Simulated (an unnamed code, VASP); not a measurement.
# Al2O3 (Corundum): VASP beside the unnamed code, part 2 of 2

Aim: how closely do two programs agree when they are given the same cell, functional and k mesh? Of the first pair: The structure shown is the start of the unnamed-code relaxation below; VASP solves that cell, so the two are compared at the walk's first step.

VASP 6.6.1 and the unnamed code.

So far. Step 3 (VASP: single point, LDA, start cell, pair 1): The run ends at a pressure of -2.26 GPa, with forces up to 0.15 eV/Å.

## (6) VASP: single point, LDA, cell relaxed in part, pair 2

Level of this step: LDA; plane waves and PAW (Al, O) (VASP).

The same cell, functional (in two slightly different forms) and mesh now go to VASP, with its own data sets.

Input file INCAR:

```
SYSTEM = Al2O3
PREC = Accurate
ENCUT = 600
EDIFF = 1E-06
NELM = 120
ISMEAR = 0
SIGMA = 0.01
LREAL = .FALSE.
ALGO = Normal
GGA = CA
NBANDS = 34
LORBIT = 11
LWAVE = .FALSE.
LCHARG = .FALSE.
ISIF = 2
LASPH = .TRUE.
GGA_COMPAT = .FALSE.
EFERMI = MIDGAP
KPAR = 2
```

Input file POSCAR:

```
Al2O3
1.0
    2.3738104018      1.3705200745      4.3133542801
   -2.3738104018      1.3705200745      4.3133542801
    0.0000000000     -2.7410401489      4.3133542801
Al O
4 6
Direct
    0.3512803665      0.3512803665      0.3512803665
    0.1487196335      0.1487196335      0.1487196335
    0.6487196335      0.6487196335      0.6487196335
    0.8512803665      0.8512803665      0.8512803665
    0.5566389011      0.9433610989      0.2500000000
    0.2500000000      0.5566389011      0.9433610989
    0.9433610989      0.2500000000      0.5566389011
    0.4433610989      0.0566389011      0.7500000000
    0.7500000000      0.4433610989      0.0566389011
    0.0566389011      0.7500000000      0.4433610989
```

Input file KPOINTS:

```
Automatic mesh
0
Gamma
4 4 4
0 0 0
```

Potentials, in the order of the species: Al and O (LDA family, release 64).

The run is started by

```console
mpirun -np 2 vasp_std
```

Numbers of over 12 decimals in the logs are rounded to 6 here.

Log:

```text
[... set-up lines as in an earlier step ...]
 entering main loop
       N       E                     dE             d eps       ncg     rms          rms(c)
DAV:   1     0.236422377215E+03    0.23642E+03   -0.27776E+04   884   0.151E+03
DAV:   2    -0.779225355565E+02   -0.31434E+03   -0.30460E+03  1114   0.305E+02
DAV:   3    -0.914046081792E+02   -0.13482E+02   -0.13440E+02  1134   0.640E+01
DAV:   4    -0.915069965236E+02   -0.10239E+00   -0.10232E+00  1120   0.636E+00
[...]
DAV:  10    -0.831193486544E+02   -0.60774E-04   -0.48150E-04  1072   0.138E-01    0.636E-02
DAV:  11    -0.831193293819E+02    0.19272E-04   -0.13327E-04  1068   0.680E-02    0.263E-02
DAV:  12    -0.831193295761E+02   -0.19424E-06   -0.40891E-06  1088   0.138E-02
   1 F= -.83119330E+02 E0= -.83119330E+02  d E =0.000000E+00
```

Hardware: 2 MPI ranks of AMD EPYC 9R05 (Zen 5), shared host.

OUTCAR, selected parts (step 6):

```text
  Total       -1.5461552     -1.5461552     -1.0245344      0.0000000     -0.0000000      0.0000000
  in kB      -29.4215715    -29.4215715    -19.4957222      0.0000000     -0.0000000      0.0000000
  external PRESSURE =     -26.1129551 kB  Pullay stress =       0.0000000 kB

 POSITION                                       TOTAL-FORCE (eV/Angst)
 -----------------------------------------------------------------------------------
      0.00000      0.00000      4.54559        -0.000000      0.000000      0.154035
      0.00000      0.00000      1.92444        -0.000000     -0.000000     -0.154035
      0.00000      0.00000      8.39447        -0.000000     -0.000000     -0.154035
      0.00000      0.00000     11.01562        -0.000000      0.000000      0.154035
     -0.91801      1.37052      7.54837        -0.084676     -0.000000      0.000000
     -0.72790     -1.48028      7.54837         0.042338     -0.073332     -0.000000
      1.64591      0.10976      7.54837         0.042338      0.073332     -0.000000
      0.91801     -1.37052      5.39169         0.084676      0.000000      0.000000
      0.72790      1.48028      5.39169        -0.042338      0.073332     -0.000000
     -1.64591     -0.10976      5.39169        -0.042338     -0.073332     -0.000000
 -----------------------------------------------------------------------------------
    total drift:                               -0.000000      0.000000      0.000000

  FREE ENERGIE OF THE ION-ELECTRON SYSTEM (eV)
  ---------------------------------------------------
  free  energy   TOTEN  =       -83.1193295761 eV

  energy  without entropy=      -83.1193295761  energy(sigma->0) =      -83.11932958

[... 1 part as in an earlier step ...]

[... 2 further parts left out ...]
[key lines of the parts left out:]
E-fermi :   9.0855
```

The run ends at a pressure of -2.61 GPa, with forces up to 0.15 eV/Å.

## (7) Comparison

What differs besides the data sets and the points named for the pairs above, as far as they apply: the cutoff is 260 eV in the unnamed code and 600 eV in VASP; the unnamed code's pressure holds a Pulay correction, VASP's none. Total energies have different zeros and are not compared.

Both answers:

```csv
quantity,unnamed code,VASP,difference
pressure (GPa),-3.10,-2.61,-0.49
gap on the k mesh (eV),6.229,6.302,-0.073
```

Forces (eV/Å; atoms numbered as in POSCAR):

```csv
atom,"unnamed code x, y, z","VASP x, y, z"
Al1,"0.000, 0.000, 0.000","0.000, 0.000, 0.154"
Al2,"0.000, 0.000, 0.000","0.000, 0.000, -0.154"
Al3,"0.000, 0.000, 0.000","0.000, 0.000, -0.154"
Al4,"0.000, 0.000, 0.000","0.000, 0.000, 0.154"
O5,"0.000, 0.000, 0.000","-0.085, 0.000, 0.000"
O6,"0.000, 0.000, 0.000","0.042, -0.073, 0.000"
O7,"0.000, 0.000, 0.000","0.042, 0.073, 0.000"
O8,"0.000, 0.000, 0.000","0.085, 0.000, 0.000"
O9,"0.000, 0.000, 0.000","-0.042, 0.073, 0.000"
O10,"0.000, 0.000, 0.000","-0.042, -0.073, 0.000"
```

The forces differ by 68 meV/Å r.m.s., where the r.m.s. force is 0.000 eV/Å in the unnamed code and 0.068 eV/Å in VASP: the atoms lie near their places of rest in the unnamed code, so a percentage would say little (all taken over all components). A gap on the mesh is an upper bound, since the band edges may lie between its points.

## (8) the unnamed code: relaxation, LDA

This run makes the geometry at which the two programs are then compared. The cell compared in this pair holds 81.71 Å³, against 84.20 Å³ for the pair before.

The structure compared here is the end of the unnamed-code relaxation.

Input file input.yaml:

```yaml
crystal:
  lattice:
    - [2.3511457907, 1.3574346551, 4.2669569016]
    - [-2.3511457907, 1.3574346551, 4.2669569016]
    - [0.0, -2.7148693103, 4.2669569016]
  atoms:
    - { symbol: Al, position: [0.3513128929, 0.3513128929, 0.3513128929] }
    - { symbol: Al, position: [0.1486871071, 0.1486871071, 0.1486871071] }
    - { symbol: Al, position: [0.6486871071, 0.6486871071, 0.6486871071] }
    - { symbol: Al, position: [0.8513128929, 0.8513128929, 0.8513128929] }
    - { symbol: O, position: [0.5569416991, 0.9430583009, 0.25] }
    - { symbol: O, position: [0.25, 0.5569416991, 0.9430583009] }
    - { symbol: O, position: [0.9430583009, 0.25, 0.5569416991] }
    - { symbol: O, position: [0.4430583009, 0.0569416991, 0.75] }
    - { symbol: O, position: [0.75, 0.4430583009, 0.0569416991] }
    - { symbol: O, position: [0.0569416991, 0.75, 0.4430583009] }
kpoints:
  mp_grid: { grid: [4, 4, 4] }
hamiltonian:
  xc: lda
  pseudopotentials: { kind: paw, paw: { folder: soft_1 }, xc_functional: pbe }
scf:
  occupations: { method: fixed }
output:
  forces: true
  stress: true
  eigenvalues: true
basis:
  ecutwfc: 260.0
relax:
  adjacent_minimum: "off"
  f_tol: 0.001
  max_steps: 60
  cell: { stress_tol: 0.01, fix: [volume] }
```

The run is started by

```console
dft run input.yaml --threads 4 --pin off --max-ram 15360MiB --backend cpu --events-out ev --progress --plain --runs-dir out
```

Log:

```text
[...]
Crystal: 10 atoms, lattice volume = 81.709 Å³
Basis set: ecut = 260 eV, 773 PW (Γ)
Bands: 34, of which v1, the nominal top of the filled ones, is band 24 counted from 1 (23 counted from 0)
Symmetry: 12 space group operations
[...]
k-points: 13 of 64
[...]
- { symbol: Al, position: [0.648934, 0.648934, 0.648934] }
    - { symbol: Al, position: [0.851066, 0.851066, 0.851066] }
    - { symbol: O, position: [0.557267, 0.942733, 0.250000] }
    - { symbol: O, position: [0.250000, 0.557267, 0.942733] }
    - { symbol: O, position: [0.942733, 0.25, 0.557267] }
    - { symbol: O, position: [0.442733, 0.057267, 0.75] }
    - { symbol: O, position: [0.750000, 0.442733, 0.057267] }
    - { symbol: O, position: [0.057267, 0.750000, 0.442733] }
[key lines of the parts left out:]
SCF converged after 3 iterations
Free energy (F): -5392.980070 eV
Fermi energy:    7.864316 eV
P = ⅓ Tr σ = 5.3523 GPa (53.523 kbar)
```

The job ended after 6.8 s (4 threads of Intel Xeon Platinum 8375C at 2.90GHz (Ice Lake), shared host; peak memory 0.4 GiB).

## (9) VASP: single point, LDA, cell relaxed in part, pair 3

The same cell, functional (in two slightly different forms) and mesh now go to VASP, with its own data sets.

INCAR is that of step 6.

Input file POSCAR:

```
Al2O3
1.0
    2.3478198594      1.3555144278      4.2790546418
   -2.3478198594      1.3555144278      4.2790546418
    0.0000000000     -2.7110288557      4.2790546418
Al O
4 6
Direct
    0.3510655594      0.3510655594      0.3510655594
    0.1489344406      0.1489344406      0.1489344406
    0.6489344406      0.6489344406      0.6489344406
    0.8510655594      0.8510655594      0.8510655594
    0.5572665015      0.9427334985      0.2500000000
    0.2500000000      0.5572665015      0.9427334985
    0.9427334985      0.2500000000      0.5572665015
    0.4427334985      0.0572665015      0.7500000000
    0.7500000000      0.4427334985      0.0572665015
    0.0572665015      0.7500000000      0.4427334985
```

KPOINTS is that of step 6.

The run is started by

```console
mpirun -np 2 vasp_std
```

Log:

```text
[... set-up lines as in an earlier step ...]
 entering main loop
       N       E                     dE             d eps       ncg     rms          rms(c)
DAV:   1     0.245491646794E+03    0.24549E+03   -0.28086E+04   884   0.152E+03
DAV:   2    -0.783080264045E+02   -0.32380E+03   -0.31304E+03  1124   0.314E+02
DAV:   3    -0.915059613615E+02   -0.13198E+02   -0.13158E+02  1144   0.642E+01
DAV:   4    -0.916032033535E+02   -0.97242E-01   -0.97186E-01  1080   0.631E+00
[...]
DAV:  10    -0.830865491424E+02   -0.51597E-04   -0.45554E-04  1040   0.134E-01    0.626E-02
DAV:  11    -0.830865335750E+02    0.15567E-04   -0.11829E-04  1080   0.644E-02    0.263E-02
DAV:  12    -0.830865336521E+02   -0.77181E-07   -0.35841E-06  1046   0.131E-02
   1 F= -.83086534E+02 E0= -.83086534E+02  d E =0.000000E+00
```

Hardware: 2 MPI ranks of AMD EPYC 9R05 (Zen 5), shared host.

From OUTCAR (step 9):

```text
  Total        2.8133351      2.8133351      2.5933010      0.0000000     -0.0000000      0.0000000
  in kB       55.1650534     55.1650534     50.8505324      0.0000000     -0.0000000      0.0000000
  external PRESSURE =      53.7268797 kB  Pullay stress =       0.0000000 kB

 POSITION                                       TOTAL-FORCE (eV/Angst)
 -----------------------------------------------------------------------------------
      0.00000     -0.00000      4.50669         0.000000     -0.000000      0.162487
      0.00000     -0.00000      1.91190         0.000000      0.000000     -0.162487
      0.00000     -0.00000      8.33048         0.000000      0.000000     -0.162487
      0.00000     -0.00000     10.92527         0.000000     -0.000000      0.162487
     -0.90501      1.35551      7.48835        -0.101248      0.000000     -0.000000
     -0.72141     -1.46152      7.48835         0.050624     -0.087683      0.000000
      1.62641      0.10600      7.48835         0.050624      0.087683      0.000000
      0.90501     -1.35551      5.34882         0.101248      0.000000     -0.000000
      0.72141      1.46152      5.34882        -0.050624      0.087683      0.000000
     -1.62641     -0.10600      5.34882        -0.050624     -0.087683      0.000000
 -----------------------------------------------------------------------------------
    total drift:                               -0.000000      0.000000     -0.000000

  FREE ENERGIE OF THE ION-ELECTRON SYSTEM (eV)
  ---------------------------------------------------
  free  energy   TOTEN  =       -83.0865336521 eV

  energy  without entropy=      -83.0865336521  energy(sigma->0) =      -83.08653365

[... 1 part as in an earlier step ...]

[... 2 further parts left out ...]
[key lines of the parts left out:]
E-fermi :   9.6283
```

The run ends at a pressure of 5.37 GPa, with forces up to 0.16 eV/Å.

## (10) Differences

Compared:

```csv
quantity,unnamed code,VASP,difference
pressure (GPa),5.35,5.37,-0.02
gap on the k mesh (eV),6.558,6.708,-0.150
```

Forces (eV/Å; atoms numbered as in POSCAR):

```csv
atom,"unnamed code x, y, z","VASP x, y, z"
Al1,"0.000, 0.000, 0.000","0.000, 0.000, 0.162"
Al2,"0.000, 0.000, 0.000","0.000, 0.000, -0.162"
Al3,"0.000, 0.000, 0.000","0.000, 0.000, -0.162"
Al4,"0.000, 0.000, 0.000","0.000, 0.000, 0.162"
O5,"0.000, 0.000, 0.000","-0.101, 0.000, 0.000"
O6,"0.000, 0.000, 0.000","0.051, -0.088, 0.000"
O7,"0.000, 0.000, 0.000","0.051, 0.088, 0.000"
O8,"0.000, 0.000, 0.000","0.101, 0.000, 0.000"
O9,"0.000, 0.000, 0.000","-0.051, 0.088, 0.000"
O10,"0.000, 0.000, 0.000","-0.051, -0.088, 0.000"
```

The forces differ by 75 meV/Å r.m.s., where the r.m.s. force is 0.000 eV/Å in the unnamed code and 0.075 eV/Å in VASP: the atoms lie near their places of rest in the unnamed code, so a percentage would say little (all taken over all components). A gap on the mesh is an upper bound, since the band edges may lie between its points.

## (11) What came out

| Quantity | Value |
| --- | --- |
| r.m.s. force difference (single point, LDA, start cell, pair 1) | 67 meV/Å |
| r.m.s. force difference (single point, LDA, cell relaxed in part, pair 2) | 68 meV/Å |
| difference in gap on the k mesh (single point, LDA, cell relaxed in part, pair 2) | -0.073 eV |
| r.m.s. force difference (single point, LDA, cell relaxed in part, pair 3) | 75 meV/Å |
| difference in gap on the k mesh (single point, LDA, cell relaxed in part, pair 3) | -0.15 eV |

What this shows: The r.m.s. force difference is 75 meV/Å (single point, LDA, cell relaxed in part, pair 3), beyond the 12 meV/Å picked in this series as the mark of a large difference. What causes the difference of the single point, LDA, start cell, pair 1 pair stays open here; the unnamed code's own log doubts the convergence of this run. What causes the difference of the single point, LDA, cell relaxed in part, pair 2 pair stays open here; the unnamed code's own log doubts the convergence of this run. By the marks of this series, far apart in the single point, LDA, cell relaxed in part, pair 3 pair: the r.m.s. force difference, 75 meV/Å and the difference in gap on the k mesh, -0.15 eV. What causes the difference of the single point, LDA, cell relaxed in part, pair 3 pair stays open here; the unnamed code's own log doubts the convergence of this run. 2 further pairs of this series are not shown here. How closely two codes agree says nothing of how well the functional describes the real material.

[Lines on the potential files, build, host, timing and source positions are cut from VASP's logs without a mark.]

[Logs are printed without paths, hosts, clocks, repeated set-up lines and the standing remarks that a program may print on its own settings, such as how far it seeks lower states.]

[Hosts, paths, dates, database ids (printed as entryN), source tags and the programs' standing remarks are cut or masked in the printed files.]

[VASP runs that did not converge can be left out without a line of their own.]
